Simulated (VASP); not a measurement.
A run of VASP 6.6.1 is set up as follows.

The input POSCAR:

```
ZrZn
1.0
    3.2789722275      0.0000000000      0.0000000000
    0.0000000000      3.2789722275      0.0000000000
    0.0000000000      0.0000000000      3.2789722275
Zr Zn
1 1
Direct
    0.5000000000      0.5000000000      0.5000000000
    0.0000000000      0.0000000000      0.0000000000
```

INCAR.step1

```
PREC = Accurate
ENCUT = 550
ISMEAR = -1
SIGMA = 0.05
LREAL = False
LASPH = True
NELM = 120
NBANDS = 19
GGA = PE
ALGO = Normal
EDIFF = 1E-5
LWAVE = True
LCHARG = False
GGA_COMPAT = False
```

The input INCAR.step2:

```
PREC = Accurate
ENCUT = 550
EDIFF = 1E-6
ISMEAR = -1
SIGMA = 0.05
LREAL = False
LASPH = True
NELM = 120
ALGO = Normal
ISIF = 2
LWAVE = False
LCHARG = False
METAGGA = R2SCAN
LMIXTAU = True
NBANDS = 19
ISTART = 1
GGA_COMPAT = False
```

KPOINTS

```
regular mesh
0
Gamma
  14 14 14
```

Potentials or basis: VASP PAW PBE potentials, release 64 (Zr_sv, Zn).

The run is started by

```bash
$ cat potpaw_PBE.64/Zr_sv/POTCAR potpaw_PBE.64/Zn/POTCAR > POTCAR
$ cp INCAR.step1 INCAR
$ mpirun -np 1 vasp_std > vasp.out
$ cp INCAR.step2 INCAR
$ mpirun -np 1 vasp_std > vasp.out
```

Q: What does it give for the band gap on the k mesh?

A: Zero (bands 12 and 13 overlap by 0.48 eV).

Q: Predict the pressure.

A: 5.2 GPa.

Caveat: the cell stands under pressure; the PAW data sets were made with another functional, which shifts forces and pressure a little.

Time and hardware: the r2SCAN single point behind this (2 atoms in its input) took 2 min on one MPI rank of Intel Xeon 6975P-C (Granite Rapids). The host was shared with other jobs.
